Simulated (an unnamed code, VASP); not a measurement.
# MoS2 in two plane-wave programs

Wanted: the spread between two codes on one cell, functional and k mesh. The cell is taken from a series of runs on this material, whose earlier steps may have relaxed, scaled, displaced or heated it; both programs get it as it stands.

Method: plane waves, with VASP 6.6.1 beside it; PBEsol, in the unnamed code.

### 1. Set-up

It takes space group P-3m1 (No. 164, trigonal). Conventional cell: a = 3.141 Å, b = 3.141 Å, c = 6.119 Å, α = 90.00°, β = 90.00°, γ = 120.00°. Mo has 6 S at 2.41 Å nearest. Nearest to S lie 3 Mo at 2.41 Å. Farther neighbours and most contacts between anions are not listed.

### 2. The unnamed code: zone-centre phonons, PBEsol

The unnamed code runs on its PAW soft_1 files.

Second derivatives magnify differences that forces hide, and they need a tight electronic threshold.

Contents of input.yaml:

```yaml
crystal:
  lattice:
    - [3.1409476433, 0.0, 0.0]
    - [-1.5704738216, 2.7201404511, 0.0]
    - [0.0, 0.0, 6.1188468446]
  atoms:
    - { symbol: Mo, position: [0.0, 0.0, 0.5] }
    - { symbol: S, position: [0.3333333333, 0.6666666667, 0.240778117] }
    - { symbol: S, position: [0.6666666667, 0.3333333333, 0.759221883] }
kpoints:
  mp_grid: { grid: [15, 15, 8] }
hamiltonian:
  xc: pbesol
  pseudopotentials: { kind: paw, paw: { folder: soft_1 }, xc_functional: pbe }
scf:
  occupations: { method: methfessel_paxton, width: 0.2 }
output:
  eigenvalues: true
phonons:
  method: dfpt
```

The run is started by

```
$ dft run input.yaml --threads 8 --pin off --max-ram 16384MiB --backend cpu --events-out ev --progress --plain --runs-dir out
```

Numbers of over 12 decimals in the logs are rounded to 6 here.

The log of the run:

```text
Engine: dft, aarch64-unknown-linux-gnu
Pseudopotentials: kind: paw
Pseudopotential: Mo, paw, valence charge 14, recommended cutoff 420 eV (normal), soft_1/Mo.paw
Pseudopotential: S, paw, valence charge 6, recommended cutoff 420 eV (normal), soft_1/S.paw
Functional definition: PBEsol
  exchange = pbesol_x
  correlation = pbesol_c
Crystal: 3 atoms, lattice volume = 52.278 Å³
Basis set: ecut = 420 eV, 1005 PW (Γ), exchange–correlation on 48×48×90 points (8 copies of the dense FFT grid, shifted against one another)
Bands: 17, of which v1, the nominal top of the filled ones, is band 13 counted from 1 (12 counted from 0)
Symmetry: 12 space group operations
k-points: 488 of 1800 (irreducible under 2 space group operations, time reversal used)
Non-local potential: Mo, projectors of the file, l = 0: 3, l = 1: 2, l = 2: 2, l = 3: 1
Non-local potential: S, projectors of the file, l = 0: 2, l = 1: 2, l = 2: 1
PAW form: soft (Blöchl's): semilocal exchange-correlation on the pseudo side does not see the compensation charge
PAW frozen core: Mo, regenerated for the run's functional, and the local potential with it (the file was generated under x = pbe(κ = 0.804, μ = 0.219515), c = pbe(β = 0.066725))
PAW frozen core: S, regenerated for the run's functional, and the local potential with it (the file was generated under x = pbe(κ = 0.804, μ = 0.219515), c = pbe(β = 0.066725))
PAW one-centre angular grid: Mo, 590 points (default); XC on 64 Gauss nodes
PAW one-centre angular grid: S, 110 points (default); XC on 64 Gauss nodes
Initial density: superposition of atomic densities (chi_scale 0.1, normalization cell, long waves kept (reshape's long-wave potential 0.07 eV rms))
Initial wavefunctions: pseudopotential atomic-orbital guess
Functional: x = pbesol(κ = 0.804, μ = 0.123457), c = pbesol(β = 0.046)
SCF iter   1: F=—  HF=-6670.147918 eV  |F-HF|=—  |Δ(HF+E_count)|=         —  Δρ=5.93e-2  dr2=2.33e0  ethr=3.10e-3  ⟨swp⟩=5.9  Hψ=47685  notcnv=0
preconditioner: auto → Kerker (q_TF=auto, 2.428 Å⁻¹)  [metal: Δε(μ)=0.008 eV  Ē_g=8.424 eV  σ=0.200 eV  W_gap=0.03  n_scr=10 (ndim 8)  ℏωp=21.8 eV  f_vac=0.000  D(μ)=1.26/eV (n_scr^D=4)]
SCF iter   2: F=—  HF=-6669.644853 eV  |F-HF|=—  |Δ(HF+E_count)|=   5.03e-1  S|Δr|=    0.00e0  Δρ=3.41e-2  dr2=8.51e-1  ethr=3.10e-3  ⟨swp⟩=2.7  Hψ=16819  notcnv=0
SCF iter   3: F=—  HF=-6669.381133 eV  |F-HF|=—  |Δ(HF+E_count)|=   2.64e-1  S|Δr|=    0.00e0  Δρ=6.56e-3  dr2=8.34e-2  ethr=3.10e-3  ⟨swp⟩=2.0  Hψ=13680  notcnv=0
SCF iter   4: F=—  HF=-6669.370098 eV  |F-HF|=—  |Δ(HF+E_count)|=   1.10e-2  S|Δr|=    0.00e0  Δρ=2.83e-3  dr2=8.70e-3  ethr=3.21e-4  ⟨swp⟩=1.8  Hψ=12339  notcnv=0
SCF iter   5: F=—  HF=-6669.368646 eV  |F-HF|=—  |Δ(HF+E_count)|=   1.45e-3  S|Δr|=    0.00e0  Δρ=1.45e-3  dr2=1.63e-3  ethr=3.35e-5  ⟨swp⟩=2.7  Hψ=17282  notcnv=0
SCF iter   6: F=—  HF=-6669.368505 eV  |F-HF|=—  |Δ(HF+E_count)|=   1.41e-4  S|Δr|=    0.00e0  Δρ=1.83e-4  dr2=2.47e-5  ethr=6.26e-6  ⟨swp⟩=2.5  Hψ=13097  notcnv=0
SCF iter   7: F=—  HF=-6669.368524 eV  |F-HF|=—  |Δ(HF+E_count)|=   1.93e-5  S|Δr|=    0.00e0  Δρ=5.15e-5  dr2=1.65e-6  ethr=9.50e-8  ⟨swp⟩=2.0  Hψ=13000  notcnv=0
SCF iter   8: F=—  HF=-6669.368525 eV  |F-HF|=—  |Δ(HF+E_count)|=   1.34e-6  S|Δr|=    0.00e0  Δρ=1.10e-5  dr2=6.28e-8  ethr=6.35e-9  ⟨swp⟩=2.0  Hψ=12757  notcnv=0
SCF iter   9: F=—  HF=-6669.368525 eV  |F-HF|=—  |Δ(HF+E_count)|=   5.95e-8  S|Δr|=    0.00e0  Δρ=2.53e-6  dr2=4.40e-9  ethr=2.42e-10  ⟨swp⟩=2.1  Hψ=12582  notcnv=0
SCF iter  10: F=—  HF=-6669.368525 eV  |F-HF|=—  |Δ(HF+E_count)|=   3.44e-9  S|Δr|=    0.00e0  Δρ=7.84e-7  dr2=3.78e-10  ethr=1.69e-11  ⟨swp⟩=2.2  Hψ=12641  notcnv=0
SCF iter  11: F=—  HF=-6669.368525 eV  |F-HF|=—  |Δ(HF+E_count)|=  2.78e-10  S|Δr|=    0.00e0  Δρ=1.73e-7  dr2=1.38e-11  ethr=1.45e-12  ⟨swp⟩=2.1  Hψ=12652  notcnv=0
SCF iter  12: F=-6669.368525 eV  HF=-6669.368525 eV  |F-HF|=1.82e-12  |Δ(HF+E_count)|=  1.27e-11  S|Δr|=    0.00e0  Δρ=2.50e-8  dr2=3.15e-13  ethr=1.00e-12  ⟨swp⟩=7.0  Hψ=40153  notcnv=0
SCF 1 converged in 12 iterations: F = -6669.368525 eV  dr2 = 3.15e-13
  greatest PAW one-centre occupation: 0.999 electrons in one spin orbital (limit 2), on the Mo atom at site 0 (counted from 0), in its partial waves of l = 0
DFPT response loops at Γ: preconditioner auto → Kerker (q_TF=auto, 2.428 Å⁻¹) (partly filled bands, converged f_vac=0.008); β = 1.00, the filter's whole step (`scf.mixing.beta` (0.50) is not read by the response loops under this deck's `scf.mixing.preconditioner`; to damp them name `kerker` or `kerker_dos`, under which they read `scf.mixing.beta`, and type it under 1.00, their step now; both keys bind the ground state too); Broyden in place of MSR1
SCF converged after 12 iterations
Stability not checked: this state was not tested for a lower state beside it, because cold or Methfessel-Paxton smearing, or corrected tetrahedra, fill the levels in a way that the test cannot read (fill_not_monotonic; see scf.lower_state_search)
Free energy (F): -6669.368525 eV
Harris-Foulkes:  -6669.368525 eV  (|F-HF|=1.82e-12)
Internal energy: -6669.370631 eV  (E = F + TS)
E sigma→0 (E₀):  -6669.369052 eV
Entropy (-TS):   0.002106 eV (0.702 meV/atom)
Fermi energy:    11.436636 eV
--- Per-component energies (eV) ---
  E_band       = -147.415130
  E_kinetic    = 634.119666
  E_local      = -1895.419207  (includes V_loc(G=0)·N_el)
  E_nonlocal   = 219.516987
  E_hartree    = 729.561103
  E_xc         = -351.540157
  E_vxc        = -384.830327  (∫ρ·V_xc dr)
  E_paw        = -4338.689461  (= ΣΔE_a)
  E_vpaw       = -179.924493  (= ΣTr[D̂ρ^β])
  E_aug_tail   = 0.000042  (compensation charges beyond the density's cutoff)
  E_ewald      = -1667.252803
  E_core_change = 0.333199  (= ΣΔE_core)
  E_smearing   = 0.002106  (= −TS)
  E_closure    = 0.000000  (closes the sum)
  Σ components = -6669.368525   (vs F -6669.368525, Δ=0.00e0)
--- Band table (eV; the first three rows and the last of 488) ---
  k-point 0: bands = [... 9 lower, 9.6797, 9.8323, 10.5305, 10.5305, 11.3836, 11.3836, 14.5915, 14.5915]
  k-point 1: bands = [... 9 lower, 9.0226, 10.3830, 10.5288, 10.5288, 11.3647, 11.3647, 14.6302, 14.6302]
  k-point 2: bands = [... 9 lower, 8.2607, 10.5250, 10.5250, 10.8478, 11.3202, 11.3202, 14.7239, 14.7239]
  k-point 487: bands = [... 9 lower, 7.1149, 7.4256, 8.5666, 10.9661, 12.0315, 13.1997, 13.5272, 15.5315]
--- Phonons (Γ-DFPT): 4 representative perturbations + reference, on 488 of 1800 k-points (Σ response iterations 12) ---
  k mesh reduced under 2 symmetry operations, with k and −k counted as one. Each operation leaves every solved perturbation unchanged. A smaller set is not used because it would not reduce the number of displacements times k-points to solve
  ASR residual: 3.098e-5 → 0.000e0 eV/Å²; symmetrization residual: 5.993e-6 eV/Å²
  ASR residual per site (eV/Å²): 3.10e-5 4.16e-6 4.16e-6
  Γ frequencies (cm⁻¹): 0.00 0.00 0.00 221.70 221.70 266.10 266.10 372.88 398.29
  non-analytic LO–TO correction: not included (Born effective charges unavailable; polar crystals: no LO–TO splitting at Γ)
```

The job ended after 28 s (8 threads of Arm Neoverse V1, shared host; peak memory 1.4 GiB).

(Continued in part 2 of 2.)

[Lines on the potential files, build, host, timing and source positions are cut from VASP's logs without a mark.]

[Logs are printed without paths, hosts, clocks, repeated set-up lines and the standing remarks that a program may print on its own settings, such as how far it seeks lower states.]

[Hosts, paths, dates, database ids (printed as entryN), source tags and the programs' standing remarks are cut or masked in the printed files.]

[VASP runs that did not converge can be left out without a line of their own.]
